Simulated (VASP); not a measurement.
# Ta4Cu3N8 (a cell with a defect) in VASP: further runs

Runs on Ta4Cu3N8 (a cell with a defect). Level: PBEsol. Tasks: single point.

Program: VASP 6.6.1. These are calculated values, not measurements. Logs are shortened: lines on timing, memory, paths and dates and some standing lists are left out, and cuts for length are marked.

### Step 1. The crystal as given

The cell holds a defect, 15 atoms: a = 6.985 Å, b = 6.985 Å, c = 6.985 Å, α = 54.51°, β = 54.51°, γ = 54.51°.

### Step 2. Single point, PBEsol

Contents of INCAR:

```
SYSTEM = Ta4Cu3N8
  PREC = Accurate
  ENCUT = 520
  EDIFF = 1E-6
  ISMEAR = -1
  SIGMA = 0.05
  LREAL = Auto
  LASPH = .True.
  NELM = 100
  ALGO = Normal
  ISIF = 2
  LWAVE = .False.
  LCHARG = .False.
  GGA = PS
  NBANDS = 72
```

Contents of KPOINTS:

```
regular mesh
0
Gamma
  2 2 2
  0 0 0
```

Contents of POSCAR:

```
Ta4Cu3N8
1.0
   -3.1987200000     -1.8467820000      5.9289200000
    3.1987200000     -1.8467820000      5.9289200000
    0.0000000000      3.6935640000      5.9289200000
Ta Cu N
4 3 8
Direct
    0.4782896753      0.5428154856      0.4982609294
   -0.0138149665      0.0432078426      0.4974821702
   -0.0070077032      0.4757166366     -0.0199256811
    0.5074515248     -0.0009705941      0.0093297060
    0.0017977876     -0.0715127867      0.0391360741
    0.5387045807     -0.0507186886      0.5247786587
    0.0646033205      0.4557910456      0.4691281776
    0.0983991589      0.1070588728      0.1289367653
    0.8682084469      0.8949378887      0.8997669774
    0.6134171829      0.5925650921      0.1326595012
    0.3710799575      0.4060627006      0.8680810925
    0.6492969413      0.0544027337      0.6251089444
    0.4130709953      0.8942634723      0.3746413391
    0.1020626527      0.6230210361      0.5995757770
    0.8606635386      0.3978221520      0.4132184309
```

Potentials or basis: VASP PAW PBE potentials, release 64 (Ta_pv, Cu, N).

The run is started by

```
> cat potpaw_PBE.64/Ta_pv/POTCAR potpaw_PBE.64/Cu/POTCAR potpaw_PBE.64/N/POTCAR > POTCAR
> mpirun -np 1 vasp_std > vasp.out
```

OUTCAR:

```text
SYSTEM = Ta4Cu3N8
   PREC = Accurate
   ENCUT = 520
   EDIFF = 1E-6
   ISMEAR = -1
   LREAL = Auto
   LASPH = .True.
   NELM = 100
   ISIF = 2
   GGA = PS

 ion  position               nearest neighbor table
   1  0.478  0.543  0.498-  13 1.92  11 1.97  10 2.02  15 2.06  14 2.08  12 2.61   4 3.03   3 3.13
                             2 3.18   2 3.22   3 3.34   4 3.38
   2  0.986  0.043  0.497-  15 1.91  12 1.94   8 2.04   9 2.14  13 2.27  14 2.29   3 3.08   7 3.11
                             1 3.18   4 3.18   1 3.22   4 3.24   3 3.40
   3  0.993  0.476  0.980-   8 1.96  10 2.01  14 2.02  11 2.09   9 2.31  15 2.39   2 3.08   1 3.13
                             4 3.20   4 3.25   1 3.34   2 3.40
   4  0.507  0.999  0.009-   9 1.93  13 1.98  12 2.12  11 2.16  10 2.19   8 2.21   1 3.03   2 3.18
                             3 3.20   2 3.24   3 3.25   1 3.38
   5  0.002  0.928  0.039-   9 1.86   8 2.19
   6  0.539  0.949  0.525-  12 1.87  13 1.99
   7  0.065  0.456  0.469-  15 1.96  14 2.03   2 3.11
   8  0.098  0.107  0.129-   3 1.96   2 2.04   5 2.19   4 2.21
   9  0.868  0.895  0.900-   5 1.86   4 1.93   2 2.14   3 2.31
  10  0.613  0.593  0.133-   3 2.01   1 2.02   4 2.19
  11  0.371  0.406  0.868-   1 1.97   3 2.09   4 2.16
  12  0.649  0.054  0.625-   6 1.87   2 1.94   4 2.12   1 2.61
  13  0.413  0.894  0.375-   1 1.92   4 1.98   6 1.99   2 2.27
  14  0.102  0.623  0.600-   3 2.02   7 2.03   1 2.08   2 2.29
  15  0.861  0.398  0.413-   2 1.91   7 1.96   1 2.06   3 2.39

  LATTYP: Found a trigonal (rhomboedric) cell.
 ALAT       =     6.9853064185
 COS(alpha) =     0.5806162793

  Lattice vectors:

 A1 = (  -3.1987200000,  -1.8467820000,   5.9289200000)
 A2 = (   3.1987200000,  -1.8467820000,   5.9289200000)
 A3 = (   0.0000000000,   3.6935640000,   5.9289200000)

Analysis of symmetry for initial positions (statically):
=====================================================================
 Subroutine PRICEL returns:
 Original cell was already a primitive cell.

 Routine SETGRP: Setting up the symmetry group for a
 trigonal (rhombohedral) supercell.

 Subroutine GETGRP returns: Found  1 space group operations
 (whereof  1 operations were pure point group operations)
 out of a pool of 12 trial point group operations.

The static configuration has the point symmetry C_1 .

Analysis of symmetry for dynamics (positions and initial velocities):
=====================================================================
 Subroutine PRICEL returns:
 Original cell was already a primitive cell.

 Routine SETGRP: Setting up the symmetry group for a
[... 133 lines left out ...]
   IMIX   =      4    mixing-type and parameters
     AMIX     =   0.40;   BMIX     =  1.00
     AMIX_MAG =   1.60;   BMIX_MAG =  1.00
  volume/ion in A,a.u.               =      14.01        94.54
  Fermi-wavevector in a.u.,A,eV,Ry     =   1.346782  2.545048 24.678534  1.813821
  Thomas-Fermi vector in A             =   2.474586
   LORBIT       =      0    0 simple, 1 ext, 2 COOP (PROOUT), +10 PAW based schemes
   GGA     = PS    functional components
   LHFCALC =     F    Hartree Fock is set to
   AEXX    =    0.0000 exact exchange contribution
   IVDW    =     0    specifies the selected vdW correction
   LEPSILON=     F    determine dielectric tensor
   LRPA    =     F    only Hartree local field effects (RPA)
 non-spin polarized calculation
  energy-cutoff  :      520.00
  volume of cell :      210.14
 maximum number of plane-waves:      5666
 NGX is ok and might be reduce to    54
   NGX = 25   NGY = 25   NGZ = 25

 number of electron     117.0000004 magnetization

 Free energy of the ion-electron system (eV)
  ---------------------------------------------------
  ext. energy  EPLUGINS =         0.00000000
  ---------------------------------------------------
  free energy    TOTEN  =      -137.21335209 eV

  energy without entropy =     -137.14287875  energy(sigma->0) =     -137.17811542

 E-fermi :   3.1408     XC(G=0): -10.8701

 val. band max:        3.1258736569   @ k =   0.5000   0.5000   0.5000
 cond. band min:       3.1622666269   @ k =   0.0000   0.5000  -0.0000
 fundamental gap:      0.0363929700
 Fermi energy:         3.1408402079

 k-point     1 :       0.0000    0.0000    0.0000
  band No.  band energies     occupation
      1     -31.8409      2.00000
      2     -31.7298      2.00000
      3     -31.6472      2.00000
      4     -31.5293      2.00000
      5     -31.4021      2.00000
      6     -31.3849      2.00000
[... 573 lines left out ...]
     69       7.1402      0.00000
     70       7.3112      0.00000
 [bands above 70 left out]

------------------------ aborting loop because EDIFF is reached ----------------------------------------

  FORCE on cell =-STRESS in cart. coord.  units (eV):
  Direction    XX          YY          ZZ          XY          YZ          ZX
  --------------------------------------------------------------------------------------
  -------------------------------------------------------------------------------------
  Total       -1.3149509     -0.0472242     -8.7616874     -1.6923967      1.9394348     -3.4414965
  in kB      -10.0253934     -0.3600445    -66.8004885    -12.9030997     14.7865575    -26.2385131
  external PRESSURE =     -25.7286421 kB  Pullay stress =       0.0000000 kB

 VOLUME and BASIS-vectors are now :
 -----------------------------------------------------------------------------
  energy-cutoff  :      520.00
  volume of cell :      210.14
      direct lattice vectors                 reciprocal lattice vectors
    -3.198720000 -1.846782000  5.928920000    -0.156312525 -0.090247071  0.056221594
     3.198720000 -1.846782000  5.928920000     0.156312525 -0.090247071  0.056221594
     0.000000000  3.693564000  5.928920000     0.000000000  0.180494142  0.056221594

 POSITION                                       TOTAL-FORCE (eV/Angst)
 -----------------------------------------------------------------------------------
      0.20640     -0.04540      9.00820        -1.049390      0.738121     -1.244419
     -3.01632     -0.06358      9.05272        -1.280479      1.483617     -0.604204
     -1.65462      0.90758     14.51864         0.952140     -0.919873      0.344001
      1.57242     -2.74768      8.98712         0.528173     -1.690058     -1.219603
      2.96422     -1.57348      5.74762         0.413320     -0.206748      1.118522
      1.31332     -0.80968     11.93352         0.400259     -0.292288     -0.185897
      1.25130      0.77170      5.86680         1.038489      0.354431      0.481621
      0.02770      0.09680      1.98260        -0.619026      0.023581     -2.186827
      0.08550      0.06720     15.78820        -1.613010     -0.494381      2.488310
     -0.06670     -1.73720      7.93670         0.970371     -0.869303     -0.681024
      0.11190      1.77110      9.75440        -1.110131      1.883755      0.637011
     -1.90290      1.00930      7.87840         1.382811      0.019963     -2.278086
      1.53920     -1.03060      9.97230         1.256130      1.230260      2.733706
      1.66640      0.87550      7.85380        -0.583986      0.255521     -1.988104
     -1.48050     -0.79790      9.91140        -0.685670     -1.516599      2.584994
 -----------------------------------------------------------------------------------
    total drift:                                0.000666      0.002602      0.001301

  FREE ENERGIE OF THE ION-ELECTRON SYSTEM (eV)
  ---------------------------------------------------
  free  energy   TOTEN  =      -137.2133520936 eV

  energy  without entropy=     -137.1428787517  energy(sigma->0) =     -137.17811542
```

stdout:

```text
POSCAR found type information on POSCAR TaCuN
 POSCAR found :  3 types and      15 ions
 scaLAPACK will be used
 -----------------------------------------------------------------------------
|                                                                             |
|                                                                             |
|     You enforced a specific xc type in the INCAR file but a different       |
|     I HOPE YOU KNOW WHAT YOU ARE DOING!                                     |
|                                                                             |
 -----------------------------------------------------------------------------

 LDA part: xc-table for (Slater+PW92), standard interpolation
 POSCAR, INCAR and KPOINTS ok, starting setup
 FFT: planning ... GRIDC
 FFT: planning ... GRID_SOFT
 FFT: planning ... GRID
 WAVECAR not read
 entering main loop
```

It took 15 min on 1 thread of AMD EPYC 7R43 (Zen 3), shared host; peak memory 0.38 GiB.

Results:

```yaml
Free_energy: -137.2134 eV
Pressure: -2.6 GPa
Largest_force: 3.250 eV/Å
Band_gap_on_the_k_mesh: none (metal or under the smearing width)
```

Forces in eV/Å, atoms in the order of the input:
```
Ta  -1.049  0.738 -1.244
Ta  -1.280  1.484 -0.604
Ta   0.952 -0.920  0.344
Ta   0.528 -1.690 -1.220
Cu   0.413 -0.207  1.119
Cu   0.400 -0.292 -0.186
Cu   1.038  0.354  0.482
N   -0.619  0.024 -2.187
N   -1.613 -0.494  2.488
N    0.970 -0.869 -0.681
N   -1.110  1.884  0.637
N    1.383  0.020 -2.278
N    1.256  1.230  2.734
N   -0.584  0.256 -1.988
N   -0.686 -1.517  2.585
```

Stress tensor (GPa, compression positive):
```
-1.00 -1.29 -2.62
-1.29 -0.04  1.48
-2.62  1.48 -6.68
```

Caveat: the k mesh is coarse (spacing up to 0.59 Å⁻¹), so the values aren't converged; the PAW data sets were made with another functional, which shifts forces and pressure a little; the run has no spin polarisation.

### Step 3. Single point, PBEsol

Contents of INCAR:

```
PREC     = Accurate       # precision mode
ENCUT    = 520            # plane-wave cutoff, eV
EDIFF    = 1E-7           # SCF threshold, eV
ISMEAR   = -1             # smearing method
SIGMA    = 0.05           # smearing width, eV
LREAL    = Auto         
LASPH    = True           # aspherical terms in the spheres
NELM     = 80             # most SCF steps
ALGO     = Fast           # electronic algorithm
ISIF     = 2              # what is computed and relaxed
LWAVE    = False          # write WAVECAR
LCHARG   = False          # write CHGCAR
GGA      = PS             # functional
NBANDS   = 72             # bands
```

Contents of KPOINTS:

```
regular mesh
0
Gamma
  2 2 2
```

Contents of POSCAR:

```
Ta4Cu3N8
1.0
   -3.1987200000     -1.8467820000      5.9289200000
    3.1987200000     -1.8467820000      5.9289200000
    0.0000000000      3.6935640000      5.9289200000
Ta Cu N
4 3 8
Direct
    0.4733983438      0.5426760548      0.5030555610
   -0.0079819204      0.0427571253      0.5060484189
   -0.0086994036      0.4784954743     -0.0198152985
    0.4923954955      0.0067950053     -0.0049014904
    0.0150350407     -0.0512727324      0.0326451318
    0.5256238062     -0.0577970622      0.5439932840
    0.0813198364      0.4427143942      0.4693507367
    0.1039636220      0.0663860910      0.1348829433
    0.9085127211      0.8534907123      0.8942138879
    0.5939588958      0.6290354264      0.1050215728
    0.4168508505      0.3633294420      0.8771535896
    0.6212866130      0.1004532796      0.6061073376
    0.3701438741      0.8982926336      0.4256662969
    0.1544200053      0.5448886928      0.5964078911
    0.9348066472      0.3851805467      0.3536228396
```

Potentials or basis: VASP PAW PBE potentials, release 64 (Ta_pv, Cu, N).

The run is started by

```
> cat potpaw_PBE.64/Ta_pv/POTCAR potpaw_PBE.64/Cu/POTCAR potpaw_PBE.64/N/POTCAR > POTCAR
> mpirun -np 1 vasp_std > vasp.out
```

Wall time 17 min (1 thread of AMD EPYC 7R43 (Zen 3), shared host); peak memory 0.38 GiB.

Results (log left out):

* Free energy: -137.6329 eV
* Pressure: -7.2 GPa
* Largest force: 3.202 eV/Å
* Band gap on the k mesh: none (metal or under the smearing width)

Forces in eV/Å, atoms in the order of the input:
```
Ta  -2.986  0.346 -1.103
Ta  -0.880  1.280 -2.079
Ta   1.476  0.467 -0.560
Ta  -1.296 -0.840 -0.917
Cu   0.155 -0.170 -1.293
Cu   0.669 -0.403  0.195
Cu   0.553  0.151 -0.947
N    0.580 -0.655  0.997
N    0.375 -0.152  1.829
N   -2.140  0.396  0.744
N    1.746  0.057  0.644
N   -0.641  0.531 -0.708
N   -0.589 -1.109  1.054
N    1.206  0.673  0.376
N    1.775 -0.572  1.768
```

Stress tensor (GPa, compression positive):
```
-3.51 -4.00  2.79
-4.00 -8.54 -2.34
 2.79 -2.34 -9.52
```

Levels at points of the mesh, in eV from the Fermi level:
```csv
k point,band 55,band 56,band 57,band 58,band 59,band 60,band 61,band 62,band 63,band 64
"(0.00, 0.00, 0.00)",-0.78,-0.55,-0.40,-0.32,-0.07,1.68,1.82,2.00,2.54,2.87
"(0.50, 0.00, 0.00)",-0.78,-0.52,-0.40,-0.13,0.03,1.67,2.19,2.38,2.45,2.70
"(0.00, 0.50, 0.00)",-0.85,-0.54,-0.26,-0.18,-0.04,1.70,1.91,2.35,2.71,2.82
"(0.00, 0.00, 0.50)",-0.76,-0.52,-0.41,-0.20,0.02,1.56,1.97,2.21,2.29,2.78
"(0.50, 0.50, 0.00)",-0.67,-0.63,-0.36,-0.16,-0.05,1.48,2.13,2.26,2.58,3.19
"(0.50, 0.00, 0.50)",-0.59,-0.51,-0.28,-0.26,-0.09,1.62,1.87,2.33,2.52,2.99
"(0.00, 0.50, 0.50)",-0.65,-0.40,-0.37,-0.23,-0.17,1.66,2.22,2.31,2.49,3.03
"(0.50, 0.50, 0.50)",-0.29,-0.17,-0.14,0.05,0.08,1.48,1.77,2.08,2.57,2.68
```

Caveat: the k mesh is coarse (spacing up to 0.59 Å⁻¹), so the values aren't converged; the PAW data sets were made with another functional, which shifts forces and pressure a little; the run has no spin polarisation. With open d or f shells a metallic result of PBEsol can be an artefact of self-interaction; +U or a hybrid may open a gap.

### Step 4. Single point, PBEsol

Contents of INCAR:

```
  PREC = Accurate
  ENCUT = 520
  EDIFF = 1E-6
  ISMEAR = -1
  SIGMA = 0.05
  LREAL = Auto
  LASPH = T
  NELM = 100
  ALGO = Normal
  ISIF = 2
  LWAVE = F
  LCHARG = F
  GGA = PS
  NBANDS = 72
```

Contents of KPOINTS:

```
Automatic mesh
0
Gamma
  2 2 2
```

Contents of POSCAR:

```
Ta4Cu3N8
1.0
   -3.1987200000     -1.8467820000      5.9289200000
    3.1987200000     -1.8467820000      5.9289200000
    0.0000000000      3.6935640000      5.9289200000
Ta Cu N
4 3 8
Direct
    0.4935599016      0.5115045795      0.4993916425
    0.0040913459      0.0050604835      0.4837878628
    0.0086447849      0.4766444848      0.0000605074
    0.5050694352     -0.0037903587      0.0234876600
   -0.0125869488     -0.0380346279      0.0359308742
    0.5082496201      0.0054547522      0.4926677832
   -0.0357400374      0.5090091123      0.5144150227
    0.1062731332      0.1245929611      0.0842165852
    0.8885567709      0.9499875933      0.8363441484
    0.6267314566      0.6516789356      0.0704862028
    0.3903893755      0.4136174167      0.8569027832
    0.6170471612      0.1595829255      0.5690618775
    0.3669772205      0.9196983089      0.3813685664
    0.1303884253      0.6314638554      0.5691995803
    0.9086237716      0.3930738016      0.3505426324
```

The run is started by

```
> cat potpaw_PBE.64/Ta_pv/POTCAR potpaw_PBE.64/Cu/POTCAR potpaw_PBE.64/N/POTCAR > POTCAR
> mpirun -np 1 vasp_std > vasp.out
```

Wall time 21 min (1 thread of AMD EPYC 7R43 (Zen 3), shared host); peak memory 0.38 GiB.

It converged, with:

```yaml
Free_energy: -137.0932 eV
Pressure: -1.1 GPa
Largest_force: 4.524 eV/Å
Band_gap_on_the_k_mesh: none (metal or under the smearing width)
```

Forces on the atoms (eV/Å):
```
Ta  -0.430 -0.347  0.305
Ta   1.320  1.486 -1.314
Ta   1.037 -2.192 -0.049
Ta   0.096 -3.280 -0.390
Cu   0.412 -0.599  0.052
Cu   0.111 -0.472  0.320
Cu  -0.131 -0.832  0.169
N   -1.251 -0.026 -1.905
N   -0.293  1.923  2.217
N   -0.297  0.364 -0.505
N    0.375  1.252  0.751
N   -1.362  1.294 -4.115
N   -1.051 -0.307  3.659
N    0.449  1.098 -3.217
N    1.015  0.637  4.023
```

Stress tensor (GPa, compression positive):
```
 1.84 -1.73  1.78
-1.73  2.73  0.83
 1.78  0.83 -7.93
```

Levels at points of the mesh, in eV from the Fermi level:
| k point | band 55 | band 56 | band 57 | band 58 | band 59 | band 60 | band 61 | band 62 | band 63 | band 64 |
| --- | --- | --- | --- | --- | --- | --- | --- | --- | --- | --- |
| (0.00, 0.00, 0.00) | -0.74 | -0.43 | -0.36 | -0.31 | -0.25 | 1.95 | 2.26 | 2.56 | 2.81 | 2.94 |
| (0.50, 0.00, 0.00) | -0.63 | -0.59 | -0.24 | -0.15 | -0.07 | 1.80 | 1.98 | 2.23 | 2.41 | 2.95 |
| (0.00, 0.50, 0.00) | -0.66 | -0.44 | -0.37 | -0.06 | 0.00 | 2.05 | 2.12 | 2.52 | 2.59 | 2.77 |
| (0.00, 0.00, 0.50) | -0.65 | -0.61 | -0.30 | -0.12 | 0.06 | 2.06 | 2.36 | 2.41 | 2.76 | 2.90 |
| (0.50, 0.50, 0.00) | -0.57 | -0.50 | -0.35 | -0.25 | -0.03 | 1.80 | 2.15 | 2.51 | 2.71 | 3.12 |
| (0.50, 0.00, 0.50) | -0.60 | -0.57 | -0.36 | -0.21 | -0.01 | 1.70 | 2.00 | 2.45 | 2.66 | 2.99 |
| (0.00, 0.50, 0.50) | -0.64 | -0.54 | -0.39 | -0.12 | 0.07 | 1.58 | 1.81 | 2.33 | 2.48 | 3.17 |
| (0.50, 0.50, 0.50) | -0.38 | -0.31 | -0.19 | -0.18 | -0.02 | 2.03 | 2.15 | 2.28 | 2.87 | 2.96 |

Caveat: the k mesh is coarse (spacing up to 0.59 Å⁻¹), so the values aren't converged; the PAW data sets were made with another functional, which shifts forces and pressure a little; the run has no spin polarisation.
